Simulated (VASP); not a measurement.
# Gap of CaB6, level by level, part 2 of 2

Which functional reproduces the measured band gap of CaB6, and what does it cost? LASPH is on for some levels and off for others; the table marks which. The start is a cell from a database of measured crystal structures.

VASP 6.6.1, plane waves and PAW; the level of theory is named at each step.

So far, least gap on mesh and path (eV): step 2 (bands, level LDA) 0.0806; step 4 (bands, level PBE) 0.188; step 5 (bands, level r2SCAN) 0.290; step 6 (bands, level TB-mBJ) 0.450; step 7 (bands, level AM05) 0.150.

The database entry behind the starting cell differs from later determinations by our own check (0.1 to 0.3 % short, old inner coordinate), so it need not match the best structure at ambient conditions.

## 9. Bands with HSE06

This step: HSE06; plane waves and PAW (Ca_sv, B) (VASP 6.6.1).

HSE06 mixes in a quarter of exact exchange at short range, at far higher cost; in semiconductors this cures much of the gap error, while metals seldom gain.

INCAR

```
SYSTEM = CaB6
PREC = Accurate
ENCUT = 420
EDIFF = 1E-06
NELM = 100
ISMEAR = 0
SIGMA = 0.02
LREAL = .FALSE.
ALGO = Normal
LHFCALC = .TRUE.
AEXX = 0.25
GGA = PE
HFSCREEN = 0.2
LASPH = .TRUE.
NBANDS = 21
PRECFOCK = Fast
LORBIT = 11
LWAVE = .FALSE.
LCHARG = .FALSE.
KPAR = 8
```

POSCAR

```
CaB6
1.0
    4.1450000000      0.0000000000      0.0000000000
    0.0000000000      4.1450000000      0.0000000000
    0.0000000000      0.0000000000      4.1450000000
Ca B
1 6
Direct
    0.5000000000      0.5000000000      0.5000000000
    0.0000000000      0.0000000000      0.2930000000
    0.0000000000      0.0000000000      0.7070000000
    0.2930000000      0.0000000000      0.0000000000
    0.7070000000      0.0000000000      0.0000000000
    0.0000000000      0.2930000000      0.0000000000
    0.0000000000      0.7070000000      0.0000000000
```

KPOINTS

```
Automatic mesh
0
Gamma
4 4 4
0 0 0
```

KPOINTS_OPT

```
Line mode
6
Line-mode
Reciprocal
  0.00000000   0.00000000   0.00000000 GAMMA
  0.00000000   0.50000000   0.00000000 X

  0.00000000   0.50000000   0.00000000 X
  0.50000000   0.50000000   0.00000000 M

  0.50000000   0.50000000   0.00000000 M
  0.00000000   0.00000000   0.00000000 GAMMA

  0.00000000   0.00000000   0.00000000 GAMMA
  0.50000000   0.50000000   0.50000000 R

  0.50000000   0.50000000   0.50000000 R
  0.00000000   0.50000000   0.00000000 X

  0.50000000   0.50000000   0.00000000 M
  0.50000000   0.50000000   0.50000000 R
```

The projector-augmented-wave data sets are Ca_sv and B (PBE family, release 64).

The run starts from files that an earlier step left in the folder.

On the command line:

```console
$ mpirun -np 8 vasp_std
```

The job ended after 4.1 min (8 MPI ranks of AMD EPYC 9R45, shared host; peak memory 2.2 GiB; 33 min of CPU time).

Electronic bands along the path, in eV, zero at the valence-band top; v1 is the highest filled band, c1 the lowest empty one:

```
          point     v4     v3     v2     v1    c1    c2    c3    c4
              Γ  -5.66  -0.37  -0.37  -0.37  4.02  4.02  4.02  4.68
0.40 of the way  -4.12  -1.28  -1.28  -0.25  2.26  4.72  4.72  4.95
              X  -2.53  -2.53  -1.84   0.00  0.79  4.39  4.39  4.81
0.60 of the way  -2.74  -2.73  -1.97  -1.61  2.72  4.13  5.83  6.07
              M  -2.83  -2.83  -1.52  -1.52  4.04  4.04  5.44  5.66
0.40 of the way  -2.98  -2.64  -2.23  -1.66  3.11  3.39  5.46  5.56
              Γ  -5.66  -0.37  -0.37  -0.37  4.02  4.02  4.02  4.68
0.40 of the way  -3.69  -2.39  -2.39  -1.78  4.02  4.02  5.02  5.45
              R  -4.67  -1.17  -1.17  -1.17  5.14  6.14  6.32  6.32
0.40 of the way  -3.81  -2.57  -2.28  -1.32  4.76  5.54  5.58  6.09
              X  -2.53  -2.53  -1.84   0.00  0.79  4.39  4.39  4.81
      jump to M  -2.83  -2.83  -1.52  -1.52  4.04  4.04  5.44  5.66
0.60 of the way  -4.14  -2.51  -1.23  -1.23  5.83  5.84  5.96  5.96
              R  -4.67  -1.17  -1.17  -1.17  5.14  6.14  6.32  6.32
```

Of the projections kept (Ca, B), the largest for each band there; the rest of the weight can lie on other orbitals:

```
point      v4      v3      v2      v1       c1       c2       c3       c4
    Γ  B 0.97  B 0.94  B 0.94  B 0.93   B 1.00   B 1.00   B 1.00  Ca 0.84
    X  B 0.98  B 0.98  B 0.99  B 1.00   B 0.52  Ca 0.57  Ca 0.57   B 0.56
    M  B 0.92  B 0.92  B 1.00  B 1.00   B 0.91   B 0.91  Ca 0.94  Ca 0.74
    Γ  B 0.97  B 0.94  B 0.94  B 0.93   B 1.00   B 1.00   B 1.00  Ca 0.84
    R  B 0.95  B 1.00  B 1.00  B 1.00  Ca 1.00   B 1.00  Ca 1.00  Ca 1.00
    X  B 0.98  B 0.98  B 0.99  B 1.00   B 0.52  Ca 0.57  Ca 0.57   B 0.56
```

The gap is 0.79 eV, direct at X. Against LDA that is +0.71 eV; this run took 23 times the core time, on fewer points of the path. The gap lies -0.36 eV from the measured 1.15 eV.

## 10. Dielectric constant for the exchange share

This step: PBE; plane waves and PAW (Ca_sv, B) (VASP 6.6.1).

The share of exact exchange of the next level is the inverse of the dielectric constant, which this PBE response run supplies.

INCAR

```
SYSTEM = CaB6
PREC = Accurate
ENCUT = 420
EDIFF = 1E-08
NELM = 100
ISMEAR = 0
SIGMA = 0.01
LREAL = .FALSE.
ALGO = Normal
GGA = PE
NBANDS = 21
LORBIT = 11
LWAVE = .FALSE.
LCHARG = .FALSE.
KPAR = 8
LEPSILON = .TRUE.
```

POSCAR is that of step 9.

KPOINTS

```
Automatic mesh
0
Gamma
10 10 10
0 0 0
```

On the command line:

```console
$ mpirun -np 8 vasp_std
```

Run time: 2 min. Hardware: 8 MPI ranks; peak memory 3.9 GiB; 16 min of CPU time.

Energies printed during the response cycles are not total energies of the cell. With a direct gap this small, the dielectric response converges slowly with the mesh, so tensor and charges are uncertain; a mesh that holds the point of the least gap tends to give too large a tensor.

This step gave:

```yaml
irreducible_k_points: 56
fermi_energy: 4.633 eV
pressure: 2.463 GPa
gap_on_the_k_mesh: 0.1981 eV
least_direct_gap_on_the_k_mesh: 0.1981 eV
```

Electronic dielectric tensor with local fields:

```
7.67 0.00 0.00
0.00 7.67 0.00
0.00 0.00 7.67
```

Born effective charge (e), principal values of the symmetric part by kind of site:

```
atom  atoms with these values    low  middle   high   mean
 Ca1                        1   2.99    2.99   2.99   2.99
  B2                        6  -0.67   -0.67  -0.16  -0.50
```

In full for Ca1:

```
2.99 0.00 0.00
0.00 2.99 0.00
0.00 0.00 2.99
```

Force by atom:

```
atom  x (eV/Å)  y (eV/Å)  z (eV/Å)  size
 Ca1      0.00      0.00      0.00  0.00
  B2      0.00      0.00      1.40  1.40
  B3      0.00      0.00     -1.40  1.40
  B4      1.40      0.00      0.00  1.40
  B5     -1.40      0.00      0.00  1.40
  B6      0.00      1.40      0.00  1.40
  B7      0.00     -1.40      0.00  1.40
```

The Born charges sum to zero; the printed set may have that rule imposed, so this is no test.

## 11. Bands with PBE-EpsX, ε∞ used 7.666

This step: PBE-EpsX, exact-exchange share 1/7.666; plane waves and PAW (Ca_sv, B) (VASP 6.6.1).

Here the share of exact exchange is set to the inverse of the computed dielectric constant, since screening weakens exchange.

INCAR

```
SYSTEM = CaB6
PREC = Accurate
ENCUT = 420
EDIFF = 1E-06
NELM = 100
ISMEAR = 0
SIGMA = 0.02
LREAL = .FALSE.
ALGO = Normal
LHFCALC = .TRUE.
AEXX = 0.13
GGA = PE
LASPH = .TRUE.
NBANDS = 21
PRECFOCK = Fast
HFRCUT = -1
LORBIT = 11
LWAVE = .FALSE.
LCHARG = .FALSE.
KPAR = 8
```

POSCAR is that of step 10.

KPOINTS

```
Automatic mesh
0
Gamma
4 4 4
0 0 0
```

KPOINTS_OPT is that of step 9.

On the command line:

```console
$ mpirun -np 8 vasp_std
```

Elapsed: 3.3 min, on 8 MPI ranks; peak memory 1.5 GiB.

The share of exact exchange rests on that dielectric constant; a constant that is too large makes it too small.

Electronic bands along the path, in eV, zero at the valence-band top; v1 is the highest filled band, c1 the lowest empty one:

```
          point     v4     v3     v2     v1    c1    c2    c3    c4
              Γ  -5.33  -0.38  -0.38  -0.38  4.00  4.00  4.00  4.50
0.40 of the way  -3.88  -1.23  -1.23  -0.26  2.26  4.64  4.64  4.77
              X  -2.42  -2.42  -1.69   0.00  0.85  4.27  4.27  4.78
0.60 of the way  -2.63  -2.54  -1.91  -1.48  2.73  4.10  5.56  5.79
              M  -2.74  -2.74  -1.39  -1.39  4.06  4.06  5.18  5.44
0.40 of the way  -2.80  -2.45  -2.17  -1.60  3.09  3.36  5.24  5.31
              Γ  -5.33  -0.38  -0.38  -0.38  4.00  4.00  4.00  4.50
0.40 of the way  -3.46  -2.31  -2.31  -1.69  3.93  3.93  4.95  5.21
              R  -4.46  -1.05  -1.05  -1.05  5.15  5.97  5.97  6.05
0.40 of the way  -3.64  -2.42  -2.10  -1.20  4.62  5.35  5.37  5.77
              X  -2.42  -2.42  -1.69   0.00  0.85  4.27  4.27  4.78
      jump to M  -2.74  -2.74  -1.39  -1.39  4.06  4.06  5.18  5.44
0.60 of the way  -3.97  -2.33  -1.11  -1.11  5.62  5.63  5.73  5.73
              R  -4.46  -1.05  -1.05  -1.05  5.15  5.97  5.97  6.05
```

Of the projections kept (Ca, B), the largest for each band there; the rest of the weight can lie on other orbitals:

```
point      v4      v3      v2      v1       c1       c2       c3       c4
    Γ  B 0.97  B 0.93  B 0.93  B 0.93   B 1.00   B 1.00   B 1.00  Ca 0.84
    X  B 0.98  B 0.98  B 0.99  B 1.00  Ca 0.50  Ca 0.60  Ca 0.60   B 0.52
    M  B 0.91  B 0.91  B 1.00  B 1.00   B 0.91   B 0.91  Ca 0.94  Ca 0.76
    Γ  B 0.97  B 0.93  B 0.93  B 0.93   B 1.00   B 1.00   B 1.00  Ca 0.84
    R  B 0.95  B 1.00  B 1.00  B 1.00  Ca 1.00  Ca 1.00  Ca 1.00  Ca 0.91
    X  B 0.98  B 0.98  B 0.99  B 1.00  Ca 0.50  Ca 0.60  Ca 0.60   B 0.52
```

The gap is 0.85 eV, direct at X. Against LDA that is +0.77 eV; this run took 19 times the core time, on fewer points of the path. The gap lies -0.30 eV from the measured 1.15 eV.

## 12. Bands with r2SCAN0

This step: r2SCAN0; plane waves and PAW (Ca_sv, B) (VASP 6.6.1).

r2SCAN0 replaces a quarter of the r2SCAN exchange by unscreened exact exchange.

Changes to INCAR since step 11:

```diff
@@ -10,4 +10,4 @@
 LHFCALC = .TRUE.
-AEXX = 0.13
-GGA = PE
+AEXX = 0.25
+METAGGA = R2SCAN
 LASPH = .TRUE.
```

POSCAR is that of step 11.

KPOINTS is that of step 11.

KPOINTS_OPT is that of step 11.

On the command line:

```console
$ mpirun -np 8 vasp_std
```

Wall time 3.9 min (8 MPI ranks); peak memory 1.5 GiB.

The electronic bands at the labelled points (eV, zero at the valence-band top; v1 is the highest filled band, c1 the lowest empty one):

```
          point     v4     v3     v2     v1    c1    c2    c3    c4
              Γ  -5.95  -0.39  -0.39  -0.39  4.79  4.79  4.79  5.61
0.40 of the way  -4.32  -1.32  -1.32  -0.27  3.03  5.56  5.56  5.89
              X  -2.65  -2.65  -1.91   0.00  1.53  5.27  5.27  5.78
0.60 of the way  -2.86  -2.85  -2.07  -1.67  3.54  4.97  6.78  7.05
              M  -2.97  -2.97  -1.58  -1.57  4.87  4.87  6.39  6.56
0.40 of the way  -3.11  -2.75  -2.34  -1.75  3.94  4.19  6.42  6.52
              Γ  -5.95  -0.39  -0.39  -0.39  4.79  4.79  4.79  5.61
0.40 of the way  -3.87  -2.48  -2.48  -1.82  4.88  4.88  5.82  6.42
              R  -4.87  -1.19  -1.19  -1.19  6.18  6.85  7.29  7.29
0.40 of the way  -3.98  -2.68  -2.36  -1.36  5.65  6.52  6.53  7.05
              X  -2.65  -2.65  -1.91   0.00  1.53  5.27  5.27  5.78
      jump to M  -2.97  -2.97  -1.58  -1.57  4.87  4.87  6.39  6.56
0.60 of the way  -4.33  -2.60  -1.26  -1.26  6.72  6.84  6.91  6.91
              R  -4.87  -1.19  -1.19  -1.19  6.18  6.85  7.29  7.29
```

Of the projections kept (Ca, B), the largest for each band there; the rest of the weight can lie on other orbitals:

```
point      v4      v3      v2      v1       c1       c2       c3       c4
    Γ  B 0.98  B 0.94  B 0.94  B 0.94   B 1.00   B 1.00   B 1.00  Ca 0.84
    X  B 0.98  B 0.98  B 0.99  B 1.00   B 0.53  Ca 0.56  Ca 0.56   B 0.56
    M  B 0.92  B 0.92  B 1.00  B 1.00   B 0.91   B 0.91  Ca 0.94  Ca 0.72
    Γ  B 0.98  B 0.94  B 0.94  B 0.94   B 1.00   B 1.00   B 1.00  Ca 0.84
    R  B 0.95  B 1.00  B 1.00  B 1.00  Ca 1.00   B 1.00  Ca 1.00  Ca 1.00
    X  B 0.98  B 0.98  B 0.99  B 1.00   B 0.53  Ca 0.56  Ca 0.56   B 0.56
```

The gap is 1.53 eV, direct at X. Against LDA that is +1.45 eV; this run took 22 times the core time, on fewer points of the path. The gap lies +0.38 eV from the measured 1.15 eV.

## 13. The ladder as a table

This step: ladder of functionals on one cell; plane waves and PAW (VASP 6.6.1).

No new run; the numbers come from the runs before.

A gap of 0 means none; cost is the wall time of each run, as given at its step, times its ranks, without the set-up around it; LASPH differs between rows, which moves results and costs too. Results by level, by row:

```
   level  gap (eV)  least direct gap (eV)  pressure (GPa)  cost (core minutes)  LASPH
     LDA     0.081                  0.081           -3.55                 1.41    off
  PBEsol     0.109                  0.109            0.44                 1.44    off
     PBE     0.188                  0.188            2.51                 1.41    off
  r2SCAN      0.29                   0.29            1.42                 5.07     on
  TB-mBJ      0.45                   0.45               -                 3.33     on
    AM05      0.15                   0.15            0.76                 1.65    off
   HSE06      0.79                   0.79               -                 32.8     on
PBE-EpsX      0.85                   0.85               -                 26.3     on
 r2SCAN0     1.534                  1.534               -                 30.9     on
```

## 14. Outcome

| Quantity | Value |
| --- | --- |
| gap, LDA | 0.0806 eV |
| gap, PBEsol | 0.109 eV |
| gap, PBE | 0.188 eV |
| gap, r2SCAN | 0.290 eV |
| gap, TB-mBJ | 0.450 eV |
| gap, AM05 | 0.150 eV |
| gap, HSE06 | 0.790 eV |
| gap, PBE-EpsX | 0.850 eV |
| gap, r2SCAN0 | 1.53 eV |

For CaB6 the functional decides between a gap of 0.0806 eV (LDA) and 1.53 eV (r2SCAN0), while across these levels the cost spans a factor of 23. No level that was run brings the gap within 0.15 eV of experiment (a bound picked here). In most such crystals zero-point and thermal motion narrow the gap, so the static value to match lies above the measured one, and levels a little over it fare better than the table shows. HSE06 moves the gap by +0.60 eV from PBE, at about 23 times the core time, though on fewer points of the path. On r2SCAN the gap grows with the share of exact exchange: 0.29 eV at none, 1.53 eV at 0.25. TB-mBJ lands -0.34 eV from HSE06 at 10 % of its cost. All levels use one geometry and one mesh, kept coarse to afford the hybrids, so no gap here is fully converged. Costs come from a shared host, and the hybrids use PRECFOCK = Fast. These are single-particle gaps of a static lattice, without excitons or temperature. LASPH is on for some levels and off for others, so differences between them are not the functional's alone.

Calculation against experiment:

```
                 quantity  measured              LDA           PBEsol              PBE           r2SCAN           TB-mBJ            HSE06         PBE-EpsX
band gap (least gap) (eV)      1.15  0.08 (-1.07 eV)  0.11 (-1.04 eV)  0.19 (-0.96 eV)  0.29 (-0.86 eV)  0.45 (-0.70 eV)  0.79 (-0.36 eV)  0.85 (-0.30 eV)
```

Measured values from arxiv:cond-mat/0107429 (2001).

How well it matches: For the band gap, of the levels listed nearest comes PBE-EpsX (-0.30 eV, fair agreement) and farthest LDA (-1.07 eV, a clear miss). Local and semilocal functionals usually give gaps below the measured ones. An optical gap can lie under the band gap by the exciton's binding. Zero-point and thermal motion shift the measured gap. No cell relaxation is part of this session.

[Lines on the potential files, build, host, timing and source positions are cut from VASP's logs without a mark.]

[Logs are printed without paths, hosts, clocks, repeated set-up lines and the standing remarks that a program may print on its own settings, such as how far it seeks lower states.]

[Hosts, paths, dates, database ids (printed as entryN), source tags and the programs' standing remarks are cut or masked in the printed files.]

[A measured line is paired with the nearest computed mode of its activity, which favours agreement.]

[In band tables of VASP the shares of atoms and orbitals are scaled to a sum of 1 inside the atoms' spheres.]
